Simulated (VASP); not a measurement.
# TcB2 (P6_3/mmc) in VASP: a series of runs, part 2 of 2

VASP 6.6.1.

### 4 Single point, PBEsol+D4

This run uses another cell than the first one, of 8.54 Å³/atom, 0.952 times its volume.

INCAR reads:

```
PREC     = Accurate       # precision mode
ENCUT    = 520            # plane-wave cutoff, eV
EDIFF    = 1E-6           # SCF threshold, eV
ISMEAR   = -1             # smearing method
SIGMA    = 0.1            # smearing width, eV
LREAL    = F              # projectors in reciprocal space
LASPH    = T              # aspherical terms in the spheres
NELM     = 60             # most SCF steps
ALGO     = Normal         # electronic algorithm
ISIF     = 2              # what is computed and relaxed
LWAVE    = F              # write WAVECAR
LCHARG   = T              # write CHGCAR
GGA      = PS             # functional
IVDW     = 13             # dispersion correction
LELF     = T              # ELF
LVHAR    = T            
NBANDS   = 28             # bands
```

KPOINTS reads:

```
Automatic mesh
0
Gamma
  10 10 4
```

POSCAR reads:

```
TcB2
1.0
    2.8376241337      0.0000000000      0.0000000000
   -1.4188120668      2.4574545861      0.0000000000
    0.0000000000      0.0000000000      7.3445364714
Tc B
2 4
Direct
    0.3333333333      0.6666666667      0.2500000000
    0.6666666667      0.3333333333      0.7500000000
    0.3333333333      0.6666666667      0.9514171028
    0.6666666667      0.3333333333      0.0485828972
    0.6666666667      0.3333333333      0.4514171028
    0.3333333333      0.6666666667      0.5485828972
```

Potentials or basis: VASP PAW PBE potentials, release 64 (Tc_pv, B).

Command:

```sh
$ cat potpaw_PBE.64/Tc_pv/POTCAR potpaw_PBE.64/B/POTCAR > POTCAR
$ mpirun -np 1 vasp_std > vasp.out
```

OUTCAR:

```text
PREC = Accurate
   ENCUT = 520
   EDIFF = 1E-6
   ISMEAR = -1
   LREAL = F
   LASPH = T
   NELM = 60
   ISIF = 2
   GGA = PS
   IVDW = 13

 ion  position               nearest neighbor table
   1  0.333  0.667  0.250-   3 2.19   6 2.19   4 2.21   5 2.21   4 2.21   5 2.21   5 2.21   4 2.21

   2  0.667  0.333  0.750-   4 2.19   5 2.19   3 2.21   6 2.21   3 2.21   6 2.21   3 2.21   6 2.21

   3  0.333  0.667  0.951-   4 1.79   4 1.79   4 1.79   1 2.19   2 2.21   2 2.21   2 2.21
[... 959 lines left out ...]
  --------------------------------------------------------------------------------------
  -------------------------------------------------------------------------------------
  Total       2.49956     2.49956     2.43728     0.00000     0.00000     0.00000
  in kB      78.19328    78.19328    76.24505     0.00000     0.00000     0.00000
  external pressure =       77.54 kB  Pullay stress =        0.00 kB

 VOLUME and BASIS-vectors are now :
 -----------------------------------------------------------------------------
  energy-cutoff  :      520.00
  volume of cell :       51.22
      direct lattice vectors                 reciprocal lattice vectors
     2.837624134  0.000000000  0.000000000     0.352407491  0.203462560  0.000000000
    -1.418812067  2.457454586  0.000000000     0.000000000  0.406925119  0.000000000
     0.000000000  0.000000000  7.344536471     0.000000000  0.000000000  0.136155631

 POSITION                                       TOTAL-FORCE (eV/Angst)
 -----------------------------------------------------------------------------------
     -0.00000      1.63830      1.83613         0.000000     -0.000000      0.000000
      1.41881      0.81915      5.50840         0.000000     -0.000000      0.000000
     -0.00000      1.63830      6.98772         0.000000     -0.000000     -0.008064
      1.41881      0.81915      0.35682        -0.000000      0.000000      0.008064
      1.41881      0.81915      3.31545        -0.000000     -0.000000     -0.008064
     -0.00000      1.63830      4.02909         0.000000      0.000000      0.008064
 -----------------------------------------------------------------------------------
    total drift:                                0.000000     -0.000000      0.000000

  FREE ENERGIE OF THE ION-ELECTRON SYSTEM (eV)
  ---------------------------------------------------
  free  energy   TOTEN  =       -55.0567151633 eV

  energy  without entropy=      -55.0086671662  energy(sigma->0) =      -55.03269116
```

OSZICAR:

```text
N       E                     dE             d eps       ncg     rms          rms(c)
DAV:   1     0.378370028398E+03    0.37837E+03   -0.21591E+04  2376   0.137E+03
DAV:   2    -0.461335906893E+02   -0.42450E+03   -0.41340E+03  2552   0.395E+02
DAV:   3    -0.609789132960E+02   -0.14845E+02   -0.14637E+02  2856   0.795E+01
DAV:   4    -0.611450564799E+02   -0.16614E+00   -0.16573E+00  2816   0.811E+00
DAV:   5    -0.611469403427E+02   -0.18839E-02   -0.18834E-02  2852   0.803E-01    0.424E+01
DAV:   6    -0.545120207932E+02    0.66349E+01   -0.33936E+01  2564   0.435E+01    0.648E+00
DAV:   7    -0.537267409195E+02    0.78528E+00   -0.74931E+00  2488   0.190E+01    0.100E+01
DAV:   8    -0.535508644982E+02    0.17588E+00   -0.50790E-01  2580   0.549E+00    0.377E-01
DAV:   9    -0.535492424461E+02    0.16221E-02   -0.20174E-02  2588   0.970E-01    0.149E-01
DAV:  10    -0.535491892693E+02    0.53177E-04   -0.22843E-03  2656   0.292E-01    0.147E-01
DAV:  11    -0.535490515392E+02    0.13773E-03   -0.48500E-04  2604   0.161E-01    0.105E-02
DAV:  12    -0.535490513490E+02    0.19023E-06   -0.20523E-05  2636   0.277E-02    0.409E-03
DAV:  13    -0.535490512528E+02    0.96195E-07   -0.58823E-07  1556   0.464E-03
   1 F= -.55056715E+02 E0= -.55032691E+02  d E =-.480480E-01
```

Wall time 42 s (1 thread of Intel Xeon Platinum 8488C (Sapphire Rapids), shared host); peak memory 0.2 GiB.

Results:

```yaml
Free_energy: -55.0567 eV
Pressure: 7.8 GPa
Largest_force: 0.008 eV/Å
Band_gap_on_the_k_mesh: zero (band 19 reaches 12.60 eV, above the bottom of band 20 at 9.78 eV)
Dispersion_energy_per_atom: -0.251 eV
```

Forces in eV/Å, atoms in the order of the input:
```
Tc   0.000  0.000  0.000
Tc   0.000  0.000  0.000
B    0.000  0.000 -0.008
B    0.000  0.000  0.008
B    0.000  0.000 -0.008
B    0.000  0.000  0.008
```

Levels at points of the mesh, in eV from the Fermi level:
| k point | band 15 | band 16 | band 17 | band 18 | band 19 | band 20 | band 21 | band 22 | band 23 | band 24 |
| --- | --- | --- | --- | --- | --- | --- | --- | --- | --- | --- |
| (0.00, 0.00, 0.00) | -2.17 | -2.17 | -1.93 | -1.93 | 0.02 | 0.02 | 2.78 | 2.78 | 4.51 | 5.01 |
| (0.50, 0.00, 0.00) | -2.52 | -2.36 | -1.40 | -1.13 | -1.03 | 2.15 | 2.31 | 3.50 | 3.78 | 4.86 |
| (0.00, 0.00, 0.50) | -2.45 | -2.45 | -0.95 | -0.95 | -0.95 | -0.95 | 3.92 | 3.92 | 3.92 | 3.92 |
| (0.50, 0.00, 0.50) | -3.44 | -3.44 | -0.73 | -0.73 | 1.76 | 1.76 | 2.64 | 2.64 | 3.36 | 3.36 |

Caveat: the PAW data sets were made with another functional, which shifts forces and pressure a little; pairwise dispersion overbinds metals, which lowers pressure and volume.

### 5 Overview

```csv
task,cell,cutoff (eV),gap on the mesh (eV),pressure (GPa),largest force (eV/Å)
relaxation of cell and atoms,"relaxed to 8 GPa from a = 2.891, b = 2.891, c = 7.435 Å, angles 90.0, 90.0, 120.0°, 6 atoms",600,none,8.0,0.02
single point,"a = 2.844, b = 2.844, c = 7.354 Å, angles 90.0, 90.0, 120.0°, 6 atoms",520,none,5.8,0.01
single point,"a = 2.838, b = 2.838, c = 7.345 Å, angles 90.0, 90.0, 120.0°, 6 atoms",520,none,7.8,0.01
```

Alike in all rows: level PBEsol+D4; potentials or basis VASP PAW PBE potentials, release 64 (Tc_pv, B); no spin polarisation; k mesh 10 × 10 × 4; smearing fermi-dirac 0.1 eV.

Caveats: the PAW data sets were made with another functional, which shifts forces and pressure a little; pairwise dispersion overbinds metals, which lowers pressure and volume; the cell is relaxed towards a set pressure, so the enthalpy falls and the energy may rise (some runs).

Total energies depend on the potentials used, so only differences within one code and one set of settings carry meaning.
